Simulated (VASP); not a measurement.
# MnIr (P4/mmm) in VASP: a series of runs

One crystal, MnIr, is run at these levels: PBEsol; tasks: single point.

Everything below comes from runs of VASP 6.6.1. Logs are shortened: lines on timing, memory, paths and dates and some standing lists are left out, and cuts for length are marked.

### Step 1. The crystal as given

The structure is tetragonal, space group P4/mmm (No. 123). Conventional cell: a = 2.726 Å, b = 2.726 Å, c = 3.643 Å, α = 90.00°, β = 90.00°, γ = 90.00°. Around Mn (site symmetry 4/mmm) lie 8 Ir at 2.65 Å and 4 Mn at 2.73 Å. Ir (site symmetry 4/mmm) is surrounded by 8 Mn at 2.65 Å and 4 Ir at 2.73 Å.

### Step 2. Single point, PBEsol, collinear spin, zero start

Contents of INCAR:

```
SYSTEM = MnIr
PREC     = Accurate       ! precision mode
ENCUT    = 520            ! plane-wave cutoff, eV
EDIFF    = 1E-7           ! SCF threshold, eV
ISMEAR   = -1             ! smearing method
SIGMA    = 0.03           ! smearing width, eV
LREAL    = .FALSE.        ! projectors in reciprocal space
LASPH    = .TRUE.         ! aspherical terms in the spheres
NELM     = 150            ! most SCF steps
ALGO     = Normal         ! electronic algorithm
ISIF     = 2              ! what is computed and relaxed
LWAVE    = .FALSE.        ! write WAVECAR
LCHARG   = .FALSE.        ! write CHGCAR
ISPIN    = 2              ! spin polarisation
MAGMOM   = 0 0            ! initial moments
LORBIT   = 11             ! projections on sites
NUPDOWN  = 0.0            ! fixed moment
LMAXMIX  = 4              ! l up to which the mixer works
GGA      = PS             ! functional
NBANDS   = 22             ! bands
```

Contents of KPOINTS:

```
Automatic mesh
0
G
  14 14 11
  0 0 0
```

Contents of POSCAR:

```
MnIr
1.0
    2.7258966415      0.0000000000      0.0000000000
    0.0000000000      2.7258966415      0.0000000000
    0.0000000000      0.0000000000      3.6430000000
Mn Ir
1 1
Direct
    0.5000000000      0.5000000000      0.5000000000
    0.0000000000      0.0000000000      0.0000000000
```

Potentials or basis: VASP PAW PBE potentials, release 64 (Mn_pv, Ir).

Command:

```sh
> cat potpaw_PBE.64/Mn_pv/POTCAR potpaw_PBE.64/Ir/POTCAR > POTCAR
> mpirun -np 1 vasp_std > vasp.out
```

OUTCAR:

```text
SYSTEM = MnIr
   PREC = Accurate
   ENCUT = 520
   EDIFF = 1E-7
   ISMEAR = -1
   LREAL = .FALSE.
   LASPH = .TRUE.
   NELM = 150
   ISIF = 2
   ISPIN = 2
   LORBIT = 11
   NUPDOWN = 0.0
   GGA = PS

 ion  position               nearest neighbor table
   1  0.500  0.500  0.500-   2 2.65   2 2.65   2 2.65   2 2.65   2 2.65   2 2.65   2 2.65   2 2.65

   2  0.000  0.000  0.000-   1 2.65   1 2.65   1 2.65   1 2.65   1 2.65   1 2.65   1 2.65   1 2.65

  LATTYP: Found a simple tetragonal cell.
 ALAT       =     2.7258966415
 C/A-ratio  =     1.3364409877

  Lattice vectors:

 A1 = (   2.7258966415,   0.0000000000,   0.0000000000)
 A2 = (   0.0000000000,   2.7258966415,   0.0000000000)
 A3 = (   0.0000000000,   0.0000000000,   3.6430000000)

Analysis of symmetry for initial positions (statically):
=====================================================================
 Subroutine PRICEL returns:
 Original cell was already a primitive cell.

 Routine SETGRP: Setting up the symmetry group for a
 simple tetragonal supercell.

 Subroutine GETGRP returns: Found 16 space group operations
 (whereof 16 operations were pure point group operations)
 out of a pool of 16 trial point group operations.

The static configuration has the point symmetry D_4h.

Analysis of symmetry for dynamics (positions and initial velocities):
=====================================================================
 Subroutine PRICEL returns:
 Original cell was already a primitive cell.

 Routine SETGRP: Setting up the symmetry group for a
 simple tetragonal supercell.

 Subroutine GETGRP returns: Found 16 space group operations
 (whereof 16 operations were pure point group operations)
 out of a pool of 16 trial point group operations.

The dynamic configuration has the point symmetry D_4h.

Analysis of structural, dynamic, and magnetic symmetry:
=====================================================================
 Subroutine PRICEL returns:
 Original cell was already a primitive cell.

 Routine SETGRP: Setting up the symmetry group for a
 simple tetragonal supercell.

 Subroutine GETGRP returns: Found 16 space group operations
 (whereof 16 operations were pure point group operations)
 out of a pool of 16 trial point group operations.

The overall configuration has the point symmetry D_4h.

 Subroutine INISYM returns: Found 16 space group operations
 (whereof 16 operations are pure point group operations),
 and found     1 'primitive' translations

----------------------------------------------------------------------------------------

                                     Primitive cell

  volume of cell :      27.0694

  direct lattice vectors                    reciprocal lattice vectors
     2.725896641  0.000000000  0.000000000     0.366851767  0.000000000  0.000000000
     0.000000000  2.725896641  0.000000000     0.000000000  0.366851767  0.000000000
     0.000000000  0.000000000  3.643000000     0.000000000  0.000000000  0.274499039

  length of vectors
     2.725896641  2.725896641  3.643000000     0.366851767  0.366851767  0.274499039

  position of ions in fractional coordinates (direct lattice)
     0.500000000  0.500000000  0.500000000
     0.000000000  0.000000000  0.000000000

  ion indices of the primitive-cell ions
   primitive index   ion index
                 1           1
                 2           2

----------------------------------------------------------------------------------------

 KPOINTS: Automatic mesh

Automatic generation of k-mesh.
 Grid dimensions read from file:
 generate k-points for:   14   14   11

 Generating k-lattice:

  Cartesian coordinates                     Fractional coordinates (reciprocal lattice)
     0.026203698  0.000000000  0.000000000     0.071428571  0.000000000  0.000000000
     0.000000000  0.026203698  0.000000000     0.000000000  0.071428571  0.000000000
     0.000000000  0.000000000  0.024954458     0.000000000  0.000000000  0.090909091

  Length of vectors
     0.026203698  0.026203698  0.024954458

  Shift w.r.t. Gamma in fractional coordinates (k-lattice)
     0.000000000  0.000000000  0.000000000

 Subroutine IBZKPT returns following result:
 ===========================================

 Found    216 irreducible k-points:

 Following reciprocal coordinates:
            Coordinates               Weight
  0.000000  0.000000  0.000000      1.000000
  0.071429  0.000000  0.000000      4.000000
  0.142857  0.000000  0.000000      4.000000
  0.214286  0.000000  0.000000      4.000000
  0.285714  0.000000  0.000000      4.000000
  0.357143  0.000000  0.000000      4.000000
[... 16 lines left out ...]
  0.285714  0.214286  0.000000      8.000000
  0.357143  0.214286  0.000000      8.000000
 [... further k-points ...]
   k-points           NKPTS =    216   k-points in BZ     NKDIM =    216   number of bands    NBANDS=     22
   number of dos      NEDOS =    301   number of ions     NIONS =      2
   total plane-waves  NPLWV =  11200
   dimension x,y,z NGX =    20 NGY =   20 NGZ =   28
   dimension x,y,z NGXF=    40 NGYF=   40 NGZF=   56
   ions per type =               1   1
   NGX,Y,Z   is equivalent  to a cutoff of  12.20, 12.20, 12.78 a.u.
   NGXF,Y,Z  is equivalent  to a cutoff of  24.40, 24.40, 25.56 a.u.
 SYSTEM =  MnIr
   PREC   = accura    normal or accurate (medium, high low for compatibility)
   ISTART =      0    job   : 0-new  1-cont  2-samecut
   ICHARG =      2    charge: 1-file 2-atom 10-const
   ISPIN  =      2    spin polarized calculation?
   LNONCOLLINEAR =      F non collinear calculations
   LSORBIT =      F    spin-orbit coupling
   LASPH  =      T    aspherical Exc in radial PAW
   ENCUT  =  520.0 eV  38.22 Ry    6.18 a.u.   5.07  5.07  6.77*2*pi/ulx,y,z
   NELM   =    150;   NELMIN=  2; NELMDL= -5     # of ELM steps
   EDIFF  = 0.1E-06   stopping-criterion for ELM
   LREAL  =      F    real-space projection
   EDIFFG = 0.1E-05   stopping-criterion for IOM
   NSW    =      0    number of steps for IOM
   IBRION =     -1    ionic relax: 0-MD 1-quasi-New 2-CG
   NFREE  =      0    steps in history (QN), initial steepest desc. (CG)
   ISIF   =      2    stress and relaxation
   ISYM   =      2    0-nonsym 1-usesym 2-fastsym
   POTIM  = 0.5000    time-step for ionic-motion
   TEBEG  =    0.0;   TEEND  =   0.0 temperature during run
   PSTRESS=    0.0 pullay stress
   NELECT =      22.0000    total number of electrons
   NUPDOWN=       0.0000    fix difference up-down
   EMIN   =  10.00;   EMAX   =-10.00  energy-range for DOS
   EFERMI =   0.00;   METHOD = LEGACY
   ISMEAR =    -1;   SIGMA  =   0.03  broadening in eV -4-tet -1-fermi 0-gaus
   EFERMI_NEDOS =   21; number of points for ismear=-14 and -15
   IALGO  =     38    algorithm
   IMIX   =      4    mixing-type and parameters
     AMIX     =   0.40;   BMIX     =  1.00
     AMIX_MAG =   1.60;   BMIX_MAG =  1.00
  volume/ion in A,a.u.               =      13.53        91.34
  Fermi-wavevector in a.u.,A,eV,Ry     =   1.527764  2.887056 31.756873  2.334064
  Thomas-Fermi vector in A             =   2.635616
   LORBIT       =     11    0 simple, 1 ext, 2 COOP (PROOUT), +10 PAW based schemes
   GGA     = PS    functional components
   LHFCALC =     F    Hartree Fock is set to
   AEXX    =    0.0000 exact exchange contribution
   IVDW    =     0    specifies the selected vdW correction
   LEPSILON=     F    determine dielectric tensor
   LRPA    =     F    only Hartree local field effects (RPA)
 spin polarized calculation
  energy-cutoff  :      520.00
  volume of cell :       27.07
 maximum number of plane-waves:       744
   NGX = 11   NGY = 11   NGZ = 13

 number of electron      21.9999996 magnetization       0.0000000

 number of electron      21.9999996 magnetization      -0.0000000

 Free energy of the ion-electron system (eV)
  ---------------------------------------------------
  ext. energy  EPLUGINS =         0.00000000
  ---------------------------------------------------
  free energy    TOTEN  =       -19.54761365 eV

  energy without entropy =      -19.53644040  energy(sigma->0) =      -19.54202702

 E-fermi :   8.9715     XC(G=0): -13.6363

 val. band max:        8.9675795482   @ k =   0.2143   0.0000   0.1818
 cond. band min:       8.9728023029   @ k =   0.2143   0.0000   0.3636
 fundamental gap:      0.0052227547
 Fermi energy:         8.9714806441

 spin component 1

 k-point     1 :       0.0000    0.0000    0.0000
  band No.  band energies     occupation
      1     -39.0214      1.00000
      2     -38.8675      1.00000
      3     -38.8675      1.00000
      4      -0.4082      1.00000
      5       3.0929      1.00000
      6       3.1867      1.00000
[... 14 lines left out ...]
     21      29.6828      0.00000
     22      30.7568      0.00000
[... 552 lines left out ...]
  band No.  band energies     occupation
      1     -39.0062      1.00000
      2     -38.9903      1.00000
      3     -38.9174      1.00000
      4       3.0370      1.00000
      5       4.3955      1.00000
      6       4.7306      1.00000
[... 14 lines left out ...]
     21      26.6586      0.00000
     22      30.7126      0.00000

 [... further k-points ...]

 spin component 2

 k-point     1 :       0.0000    0.0000    0.0000
  band No.  band energies     occupation
      1     -39.0214      1.00000
      2     -38.8675      1.00000
      3     -38.8675      1.00000
      4      -0.4082      1.00000
      5       3.0929      1.00000
      6       3.1867      1.00000
[... 14 lines left out ...]
     21      29.6828      0.00000
     22      30.7568      0.00000
[... 552 lines left out ...]
  band No.  band energies     occupation
      1     -39.0062      1.00000
      2     -38.9903      1.00000
      3     -38.9174      1.00000
      4       3.0370      1.00000
      5       4.3955      1.00000
      6       4.7306      1.00000
[... 14 lines left out ...]
     21      26.6586      0.00000
     22      30.7126      0.00000

 [... further k-points ...]

------------------------ aborting loop because EDIFF is reached ----------------------------------------

  FORCE on cell =-STRESS in cart. coord.  units (eV):
  Direction    XX          YY          ZZ          XY          YZ          ZX
  --------------------------------------------------------------------------------------
  -------------------------------------------------------------------------------------
  Total       -4.9765117     -4.9765117     -3.5023164      0.0000000      0.0000000      0.0000000
  in kB     -294.5490793   -294.5490793   -207.2946153      0.0000000      0.0000000      0.0000000
  external PRESSURE =    -265.4642580 kB  Pullay stress =       0.0000000 kB

 VOLUME and BASIS-vectors are now :
 -----------------------------------------------------------------------------
  energy-cutoff  :      520.00
  volume of cell :       27.07
      direct lattice vectors                 reciprocal lattice vectors
     2.725896641  0.000000000  0.000000000     0.366851767  0.000000000  0.000000000
     0.000000000  2.725896641  0.000000000     0.000000000  0.366851767  0.000000000
     0.000000000  0.000000000  3.643000000     0.000000000  0.000000000  0.274499039

 POSITION                                       TOTAL-FORCE (eV/Angst)
 -----------------------------------------------------------------------------------
      1.36295      1.36295      1.82150         0.000000      0.000000      0.000000
      0.00000      0.00000      0.00000         0.000000      0.000000      0.000000
 -----------------------------------------------------------------------------------
    total drift:                               -0.000000      0.000000      0.000000

  FREE ENERGIE OF THE ION-ELECTRON SYSTEM (eV)
  ---------------------------------------------------
  free  energy   TOTEN  =       -19.5476136470 eV

  energy  without entropy=      -19.5364404008  energy(sigma->0) =      -19.54202702

 total charge

# of ion       s       p       d       tot
------------------------------------------
    1        0.340   6.319   5.050  11.709
    2        0.709   0.697   6.892   8.298
--------------------------------------------------
tot          1.048   7.016  11.942  20.007

 magnetization (x)

# of ion       s       p       d       tot
------------------------------------------
    1        0.000   0.000   0.000   0.000
    2        0.000  -0.000  -0.000  -0.000
--------------------------------------------------
tot          0.000  -0.000  -0.000  -0.000
```

It took 2 min on 1 thread of Intel Xeon 6975P-C, shared host; peak memory 0.31 GiB.

Results:

* Free energy: -19.5476 eV
* Pressure: -26.5 GPa
* Net moment: 0.00 μB per cell
* Valence electrons inside the program's atomic spheres: Mn 11.71; Ir 8.30

Caveat: the PAW data sets were made with another functional, which shifts forces and pressure a little; the total moment is fixed, so each spin has its own Fermi level.

### Step 3. Single point, PBEsol, collinear spin, typed start

Contents of INCAR:

```
SYSTEM = MnIr
ALGO = Normal ; EDIFF = 1E-7
ENCUT = 520 ; GGA = PS
ISIF = 2 ; ISMEAR = -1
ISPIN = 2 ; LASPH = .True.
LCHARG = .True. ; LELF = .True.
LMAXMIX = 4 ; LORBIT = 11
LREAL = .False. ; LVHAR = .True.
LWAVE = .False. ; MAGMOM = 0.48 0
NBANDS = 22 ; NELM = 150
NUPDOWN = 0.48 ; PREC = Accurate
SIGMA = 0.03
```

Contents of KPOINTS:

```
k-points
0
Gamma
  14 14 11
  0 0 0
```

POSCAR is that of step 2.

Potentials or basis: VASP PAW PBE potentials, release 64 (Mn_pv, Ir).

Command:

```sh
> cat potpaw_PBE.64/Mn_pv/POTCAR potpaw_PBE.64/Ir/POTCAR > POTCAR
> mpirun -np 1 vasp_std > vasp.out
```

It took 2.2 min on 1 thread of Intel Xeon 6975P-C, shared host; peak memory 0.31 GiB.

The run converged. Its results:

```yaml
Free_energy: -19.5793 eV
Pressure: -25.5 GPa
Net_moment: 0.48 μB per cell
Site_moments: Mn +0.63; Ir -0.16 μB
Valence_electrons_inside_the_program's_atomic_spheres: Mn 11.71; Ir 8.30
```

Stress tensor (GPa, compression positive):
```
-28.75   0.00   0.00
  0.00 -28.75   0.00
  0.00   0.00 -19.09
```

Caveat: the PAW data sets were made with another functional, which shifts forces and pressure a little; the total moment is fixed, so each spin has its own Fermi level.

### Step 4. Single point, PBEsol, collinear spin, typed start

Contents of INCAR:

```
  PREC = Accurate
  ENCUT = 520
  EDIFF = 1E-6
  ISMEAR = -1
  SIGMA = 0.03
  LREAL = F
  LASPH = T
  NELM = 150
  ALGO = Normal
  ISIF = 2
  LWAVE = F
  LCHARG = T
  ISPIN = 2
  MAGMOM = 0.48 0
  LORBIT = 11
  NUPDOWN = 0.48
  LMAXMIX = 4
  GGA = PS
  LELF = T
  LVHAR = T
  NBANDS = 22
```

Contents of KPOINTS:

```
Automatic mesh
0
Gamma
  14 14 11
```

POSCAR is that of step 3.

Command:

```sh
> cat potpaw_PBE.64/Mn_pv/POTCAR potpaw_PBE.64/Ir/POTCAR > POTCAR
> mpirun -np 1 vasp_std > vasp.out
```

Wall time 2 min (1 thread of Intel Xeon 6975P-C, shared host); peak memory 0.3 GiB.

Results (log left out):

```yaml
Free_energy: -19.5793 eV
Pressure: -25.6 GPa
Net_moment: 0.48 μB per cell
Site_moments: Mn +0.63; Ir -0.16 μB
Valence_electrons_inside_the_program's_atomic_spheres: Mn 11.71; Ir 8.30
```

Stress tensor (GPa, compression positive):
```
-28.81   0.00   0.00
  0.00 -28.81   0.00
  0.00   0.00 -19.14
```

Caveat: the PAW data sets were made with another functional, which shifts forces and pressure a little; the total moment is fixed, so each spin has its own Fermi level. The run has no spin-orbit coupling, so splittings on Ir are missing.
